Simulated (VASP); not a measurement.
# A VASP study of Ti2Te2P (r2SCAN): structure first, properties next

What structure and properties does r2SCAN give Ti2Te2P, and how near are they to the measured ones? The steps: relaxing cell and atoms (r2SCAN), single point with fields (r2SCAN), band structure (r2SCAN), density of states (r2SCAN), independent-particle dielectric function (r2SCAN), zone-centre phonons (r2SCAN) and bands along the symmetry lines (r2SCAN), changed input. The start is a computed cell from the Materials Project.

Calculated with VASP 6.6.1; r2SCAN, no spin polarisation; plane waves and PAW (Ti_sv, Te, P).

**What experiment says.**

“Selective and low temperature transition metal intercalation in layered tellurides” (2016, pmc:5171714) reports for Ti2PTe2, 3R-Ta2CS2 type, by powder X-ray diffraction (polycrystalline host from solid state reaction): lattice constant a (a, hexagonal setting) 3.63949 ± 6e-05 Å; lattice constant c (c, hexagonal setting) 28.4885 ± 0.0004 Å.

## 1. Starting point

Before any relaxation, the start is as follows. It takes space group R-3m (No. 166, trigonal). Conventional cell: a = 3.650 Å, b = 3.650 Å, c = 29.833 Å, α = 90.00°, β = 90.00°, γ = 120.00°. Ti has 3 P at 2.49 Å and 3 Te at 2.78 Å nearest. Te has 3 Ti at 2.78 Å nearest. Nearest to P lie 6 Ti at 2.49 Å. Farther neighbours and most contacts between anions are not listed.

## 2. Relaxing cell and atoms (r2SCAN)

The start need not lie at this functional's minimum. ISIF = 3 frees volume, shape and positions, and EDIFFG sets the threshold on forces and stress at which the search stops. r2SCAN adds the kinetic-energy density, costs more than a GGA and is run with LASPH.

INCAR reads:

```
SYSTEM = Ti2Te2P
PREC = Accurate
ENCUT = 400
EDIFF = 1E-06
NELM = 100
ISMEAR = 0
SIGMA = 0.05
LREAL = .FALSE.
ALGO = Normal
METAGGA = R2SCAN
LASPH = .TRUE.
NBANDS = 26
LORBIT = 11
LWAVE = .FALSE.
LCHARG = .FALSE.
KPAR = 4
IBRION = 2
NSW = 60
ISIF = 3
EDIFFG = -0.01
```

POSCAR reads:

```
Ti2Te2P
1.0
    1.8251794314      3.1613035080      0.0000000000
   -1.8251794314      3.1613035080      0.0000000000
    0.0000000000     -2.1075356720      9.9444565052
Ti Te P
2 2 1
Direct
    0.6221626300      0.6221626300      0.8664878900
    0.3778373700      0.3778373700      0.1335121100
    0.2282527500      0.2282527500      0.6847582500
    0.7717472500      0.7717472500      0.3152417500
    0.0000000000      0.0000000000      0.0000000000
```

KPOINTS reads:

```
Automatic mesh
0
Gamma
8 8 8
0 0 0
```

Potentials, in the order of the species: Ti_sv, Te and P (PBE family, release 64).

The run is started by

```sh
mpirun -np 4 vasp_std
```

Output:

```text
[banner, memory and clock lines left out]
running    4 mpi-ranks, on    1 nodes
 distrk:  each k-point on    1 cores,    4 groups
 distr:  one band on    1 cores,    1 groups

 POSCAR found type information on POSCAR TiTeP
 POSCAR found :  3 types and       5 ions
|                                                                             |
|               ----> ADVICE to this user running VASP <----                  |
|                                                                             |
|     You enforced a specific xc type in the INCAR file but a different       |
|     [... a line on the potential file left out ...]
|     I HOPE YOU KNOW WHAT YOU ARE DOING!                                     |
|                                                                             |

 LDA part: xc-table for (None), standard interpolation
 POSCAR, INCAR and KPOINTS ok, starting setup
 FFT: planning ... GRIDC
 FFT: planning ... GRID_SOFT
 FFT: planning ... GRID
 WAVECAR not read
 entering main loop
       N       E                     dE             d eps       ncg     rms          rms(c)
DAV:   1     0.326439519122E+03    0.32644E+03   -0.17375E+04  3420   0.133E+03
DAV:   2    -0.489232876147E+02   -0.37536E+03   -0.36928E+03  3548   0.418E+02
DAV:   3    -0.982907061201E+02   -0.49367E+02   -0.48368E+02  5856   0.130E+02
DAV:   4    -0.103473684703E+03   -0.51830E+01   -0.51610E+01  5110   0.366E+01
DAV:   5    -0.103829353678E+03   -0.35567E+00   -0.35553E+00  5200   0.812E+00    0.188E+01
DAV:   6    -0.916173079033E+02    0.12212E+02   -0.47233E+01  4642   0.587E+01    0.102E+01
DAV:   7    -0.909845282802E+02    0.63278E+00   -0.13865E+01  4622   0.217E+01    0.558E+00
DAV:   8    -0.908475924381E+02    0.13694E+00   -0.17976E+00  5066   0.748E+00    0.328E+00
DAV:   9    -0.908891760041E+02   -0.41584E-01   -0.22283E-01  4820   0.265E+00    0.129E+00
DAV:  10    -0.908762249061E+02    0.12951E-01   -0.11057E-01  4866   0.214E+00    0.316E-01
DAV:  11    -0.908773462838E+02   -0.11214E-02   -0.36988E-03  4764   0.424E-01    0.382E-01
DAV:  12    -0.908777386437E+02   -0.39236E-03   -0.33838E-03  5420   0.373E-01    0.962E-02
DAV:  13    -0.908776383081E+02    0.10034E-03   -0.65733E-04  4740   0.180E-01    0.360E-02
DAV:  14    -0.908776429543E+02   -0.46462E-05   -0.31986E-05  4094   0.353E-02    0.281E-02
DAV:  15    -0.908776422855E+02    0.66883E-06   -0.18034E-05  3984   0.250E-02    0.350E-03
DAV:  16    -0.908776428603E+02   -0.57478E-06   -0.12658E-06  2316   0.781E-03
   1 F= -.90877643E+02 E0= -.90876199E+02  d E =-.908776E+02
 curvature:   0.00 expect dE= 0.000E+00 dE for cont linesearch  0.000E+00
 trial: gam= 0.00000 g(F)=  0.498E-03 g(S)=  0.319E-04 ort = 0.000E+00 (trialstep = 0.100E+01)
 search vector abs. value=  0.530E-03
 bond charge predicted
       N       E                     dE             d eps       ncg     rms          rms(c)
DAV:   1    -0.908771678121E+02    0.47447E-03   -0.79895E-02  4312   0.497E+00    0.151E-01
DAV:   2    -0.908779868916E+02   -0.81908E-03   -0.12163E-02  3574   0.906E-01    0.604E-02
DAV:   3    -0.908779421556E+02    0.44736E-04   -0.80509E-04  5046   0.212E-01    0.368E-02
DAV:   4    -0.908779367187E+02    0.54369E-05   -0.14408E-04  5058   0.912E-02    0.167E-02
DAV:   5    -0.908779406567E+02   -0.39380E-05   -0.21549E-05  4802   0.268E-02    0.110E-02
DAV:   6    -0.908779435875E+02   -0.29308E-05   -0.11505E-06  2494   0.669E-03    0.757E-03
DAV:   7    -0.908779479217E+02   -0.43342E-05   -0.57800E-06  4620   0.929E-03    0.435E-03
DAV:   8    -0.908779492574E+02   -0.13357E-05   -0.40318E-07  2010   0.408E-03    0.969E-04
DAV:   9    -0.908779494366E+02   -0.17916E-06   -0.28104E-07  1956   0.333E-03
   2 F= -.90877949E+02 E0= -.90876534E+02  d E =-.306576E-03
[... from here on, the cycles between the ionic steps are left out ...]
   3 F= -.90877956E+02 E0= -.90876547E+02  d E =-.313065E-03
   4 F= -.90877958E+02 E0= -.90876549E+02  d E =-.315255E-03
   5 F= -.90877984E+02 E0= -.90876579E+02  d E =-.257541E-04
   6 F= -.90877985E+02 E0= -.90876582E+02  d E =-.270376E-04
   7 F= -.90878004E+02 E0= -.90876602E+02  d E =-.192411E-04
   8 F= -.90878049E+02 E0= -.90876648E+02  d E =-.639549E-04
   9 F= -.90878094E+02 E0= -.90876696E+02  d E =-.109077E-03
  10 F= -.90878096E+02 E0= -.90876699E+02  d E =-.110878E-03
  11 F= -.90878117E+02 E0= -.90876719E+02  d E =-.214408E-04
 ZBRENT: can't locate minimum, use default step
 trial-energy change:   -0.000021  1 .order   -0.000022   -0.000023   -0.000021
 step:   0.9097(harm=  2.3074)  dis= 0.00300  next Energy=   -90.878214 (dE=-0.118E-03)
 bond charge predicted
       N       E                     dE             d eps       ncg     rms          rms(c)
DAV:   1    -0.908782532257E+02   -0.13615E-03   -0.26047E-02  3948   0.236E+00    0.155E-01
DAV:   2    -0.908782931606E+02   -0.39935E-04   -0.60650E-03  3818   0.643E-01    0.880E-02
DAV:   3    -0.908781931467E+02    0.10001E-03   -0.70875E-04  4120   0.183E-01    0.359E-02
DAV:   4    -0.908781830040E+02    0.10143E-04   -0.11706E-04  5652   0.664E-02    0.158E-02
DAV:   5    -0.908781878839E+02   -0.48798E-05   -0.12601E-05  4254   0.223E-02    0.136E-02
DAV:   6    -0.908781912319E+02   -0.33480E-05   -0.51742E-06  3552   0.173E-02    0.436E-03
DAV:   7    -0.908781935492E+02   -0.23174E-05   -0.43465E-06  4054   0.102E-02    0.201E-03
DAV:   8    -0.908781936825E+02   -0.13324E-06   -0.28588E-07  1810   0.362E-03
  12 F= -.90878194E+02 E0= -.90876790E+02  d E =-.976514E-04
 curvature:  -4.14 expect dE=-0.260E-03 dE for cont linesearch -0.319E-04
 trial: gam=-0.14990 g(F)=  0.156E-04 g(S)=  0.473E-04 ort = 0.719E-04 (trialstep = 0.364E+00)
 search vector abs. value=  0.565E-04
 reached required accuracy - stopping structural energy minimisation
```

Elapsed: 7.4 min, on 4 MPI ranks of Intel Xeon 6975P-C (Granite Rapids), shared host; peak memory 1.1 GiB; 29 min of CPU time.

Lines that name or quote the potential files are left out of all logs, and their timing lines are given in words.

OUTCAR, selected parts (step 2):

```text
ion  position               nearest neighbor table
   1  0.622  0.622  0.866-   5 2.49   5 2.49   5 2.49   3 2.78   3 2.78   3 2.78
   2  0.378  0.378  0.134-   5 2.49   5 2.49   5 2.49   4 2.78   4 2.78   4 2.78
   3  0.228  0.228  0.685-   1 2.78   1 2.78   1 2.78
   4  0.772  0.772  0.315-   2 2.78   2 2.78   2 2.78
   5  0.000  0.000  0.000-   1 2.49   2 2.49   1 2.49   1 2.49   2 2.49   2 2.49

  LATTYP: Found a trigonal (rhomboedric) cell.
 ALAT       =    10.1653293991
 COS(alpha) =     0.9355239809

 Subroutine GETGRP returns: Found 12 space group operations
 (whereof 12 operations were pure point group operations)

The static configuration has the point symmetry D_3d.

 Found     65 irreducible k-points:

   k-points           NKPTS =     65   k-points in BZ     NKDIM =     65   number of bands    NBANDS=     26

   dimension x,y,z NGX =    24 NGY =   24 NGZ =   70
   dimension x,y,z NGXF=    48 NGYF=   48 NGZF=  140

   ENCUT  =  400.0 eV  29.40 Ry    5.42 a.u.   5.95  5.95 16.58*2*pi/ulx,y,z

   NELECT =      41.0000    total number of electrons

 k-points in reciprocal lattice and weights: Automatic mesh
   0.00000000  0.00000000  0.00000000       0.002
   0.12500000  0.00000000  0.00000000       0.012
   0.25000000  0.00000000  0.00000000       0.012
   0.37500000 -0.00000000  0.00000000       0.012
   0.50000000  0.00000000  0.00000000       0.006
   0.12500000  0.12500000  0.00000000       0.012
   0.25000000  0.12500000  0.00000000       0.023
   0.37500000  0.12500000  0.00000000       0.023
   0.50000000  0.12500000 -0.00000000       0.023
[...]
0.25000000  0.12500000  0.37500000       0.012
   0.00000000  0.00000000  0.50000000       0.002

 average (electrostatic) potential at core
       1 -78.9331       2 -78.9331       3 -91.8799       4 -91.8799       5 -84.2483

 E-fermi :   7.0364

 k-point     1 :       0.0000    0.0000    0.0000
  band No.  band energies     occupation
    ...
     16       6.1888      2.00000
     17       6.1889      2.00000
     18       6.6970      2.00000
     19       6.9511      1.98416
     20       6.9511      1.98412
     21       7.2715      0.00000
     22       8.1351      0.00000
     23       8.1351      0.00000
     24       8.4510      0.00000
     25       8.4511      0.00000
    ...

 k-point     2 :       0.1250    0.0000    0.0000
  band No.  band energies     occupation
    ...
     16       5.4022      2.00000
     17       6.1761      2.00000
     18       6.2505      2.00000
     19       6.6946      2.00000
     20       6.7435      2.00000
     21       7.0906      0.12520
     22       7.9657      0.00000
     23       8.0036      0.00000
     24       8.3794      0.00000
     25       8.7722      0.00000
    ...

 k-point     3 :       0.2500    0.0000    0.0000
  band No.  band energies     occupation
    ...
     17       4.7861      2.00000
     18       5.7332      2.00000
     19       6.0051      2.00000
     20       6.4127      2.00000
     21       6.6673      2.00000
     22       7.8973      0.00000
     23       8.1526      0.00000
     24       8.5644      0.00000
     25       9.0749      0.00000
     26       9.1291      0.00000

  Total       -0.0429124     -0.0429124      0.0349904      0.0000000     -0.0000000     -0.0000000
  in kB       -0.6015645     -0.6015645      0.4905103      0.0000000     -0.0000000     -0.0000000
  external PRESSURE =      -0.2375396 kB  Pullay stress =       0.0000000 kB

  energy-cutoff  :      400.00
  volume of cell :      114.29
      direct lattice vectors                 reciprocal lattice vectors
     1.825509730  3.161875603 -0.000000000     0.273896102  0.158133988  0.033668721
    -1.825509730  3.161875603 -0.000000000    -0.273896102  0.158133988  0.033668721
     0.000000000 -2.107917068  9.900385984     0.000000000  0.000000000  0.101006163

 POSITION                                       TOTAL-FORCE (eV/Angst)
 -----------------------------------------------------------------------------------
      0.00000      2.10792      8.57790        -0.000000     -0.000000     -0.008924
      0.00000      2.10792      1.32248         0.000000      0.000000      0.008924
      0.00000      0.00000      6.76738        -0.000000     -0.000000     -0.009050
      0.00000      4.21583      3.13301         0.000000      0.000000      0.009050
      0.00000      0.00000      0.00000         0.000000     -0.000000     -0.000000
 -----------------------------------------------------------------------------------
    total drift:                               -0.000000      0.000000     -0.000000

  FREE ENERGIE OF THE ION-ELECTRON SYSTEM (eV)
  ---------------------------------------------------
  free  energy   TOTEN  =       -90.8781936825 eV

  energy  without entropy=      -90.8753863464  energy(sigma->0) =      -90.87679001

 reached required accuracy - stopping structural energy minimisation

 total charge
# of ion       s       p       d       tot
------------------------------------------
    1        2.159   6.138   1.891  10.188
    2        2.159   6.138   1.891  10.188
    3        1.394   2.028   0.039   3.461
    4        1.394   2.028   0.039   3.461
    5        1.022   1.598   0.000   2.620
--------------------------------------------------
tot          8.128  17.929   3.860  29.917

[... 3 further parts left out ...]
```

This run has no spin polarisation, although Ti can carry a moment. Its electron count is odd, so without a moment it is a metal by construction. The bonds form layers, held to each other by dispersion, which r2SCAN holds only at short range, so the spacing between them may come out too wide. The PAW data sets were made with PBE, which is usual practice but a small mismatch for other functionals. The run keeps the 12 symmetry operations of its start, so it cannot find a distortion of lower symmetry.

Step by step:

| step | energy less that of the first step (eV) | largest force (eV/Å) | pressure (GPa) | volume (Å³) |
| --- | --- | --- | --- | --- |
| 1 | 0.0000 | 0.0584 | -0.05 | 114.76 |
| 2 | -0.0003 | 0.0125 | -0.04 | 114.65 |
| 3 | -0.0003 | 0.0084 | -0.03 | 114.62 |
| 4 | -0.0003 | 0.0072 | -0.03 | 114.62 |
| 5 | -0.0003 | 0.0136 | 0.02 | 114.54 |
| 6 | -0.0003 | 0.0170 | 0.04 | 114.50 |
| 7 | -0.0004 | 0.0167 | 0.04 | 114.49 |
| 8 | -0.0004 | 0.0147 | 0.01 | 114.47 |
| 9 | -0.0005 | 0.0122 | -0.03 | 114.44 |
| 10 | -0.0005 | 0.0131 | -0.04 | 114.42 |
| 11 | -0.0005 | 0.0117 | -0.04 | 114.39 |
| 12 | -0.0006 | 0.0091 | -0.02 | 114.29 |

| conventional cell, symmetrised | before | after | change |
| --- | --- | --- | --- |
| a (Å) | 3.650 | 3.651 | +0.0 % |
| b (Å) | 3.650 | 3.651 | +0.0 % |
| c (Å) | 29.833 | 29.701 | -0.4 % |
| volume (Å³/atom) | 22.95 | 22.86 | -0.4 % |

The atoms that moved most (Å, as changes of fractional coordinates times the final cell):

| atom | dx | dy | dz | length |
| --- | --- | --- | --- | --- |
| Te3 | 0.000 | 0.000 | -0.012 | 0.012 |
| Te4 | 0.000 | 0.000 | 0.012 | 0.012 |

The relaxed structure:

```cif
data_structure
_symmetry_space_group_name_H-M 'P 1'
_symmetry_Int_Tables_number 1
_cell_length_a 3.6510
_cell_length_b 3.6510
_cell_length_c 10.1223
_cell_angle_alpha 100.390
_cell_angle_beta 100.390
_cell_angle_gamma 60.000
_cell_volume 114.29
loop_
_atom_site_label
_atom_site_type_symbol
_atom_site_fract_x
_atom_site_fract_y
_atom_site_fract_z
_atom_site_occupancy
Ti1 Ti 0.62214 0.62214 0.86642 1
Ti2 Ti 0.37786 0.37786 0.13358 1
Te3 Te 0.22785 0.22785 0.68355 1
Te4 Te 0.77215 0.77215 0.31645 1
P5 P 0.00000 0.00000 0.00000 1
```

Numbers from this step:

```yaml
electrons: 41
bands: 26
irreducible_k_points: 65
symmetry_operations: 12
free_energy_toten: -90.8782 eV
energy_at_zero_smearing: -90.8768 eV
fermi_energy: 7.036 eV
pressure: -0.02375 GPa
metallic: yes
scf_cycles_over_all_ionic_steps: 81
```

It ends with a largest force of 0.009 eV/Å and a pressure of -0.02 GPa.

[end of part 1 of 6]

[Lines on the potential files, build, host, timing and source positions are cut from VASP's logs without a mark.]

[Logs are printed without paths, hosts, clocks, repeated set-up lines and the standing remarks that a program may print on its own settings, such as how far it seeks lower states.]

[Hosts, paths, dates, database ids (printed as entryN), source tags and the programs' standing remarks are cut or masked in the printed files.]

[A measured line is paired with the nearest computed mode of its activity, which favours agreement.]

[In band tables of VASP the shares of atoms and orbitals are scaled to a sum of 1 inside the atoms' spheres.]
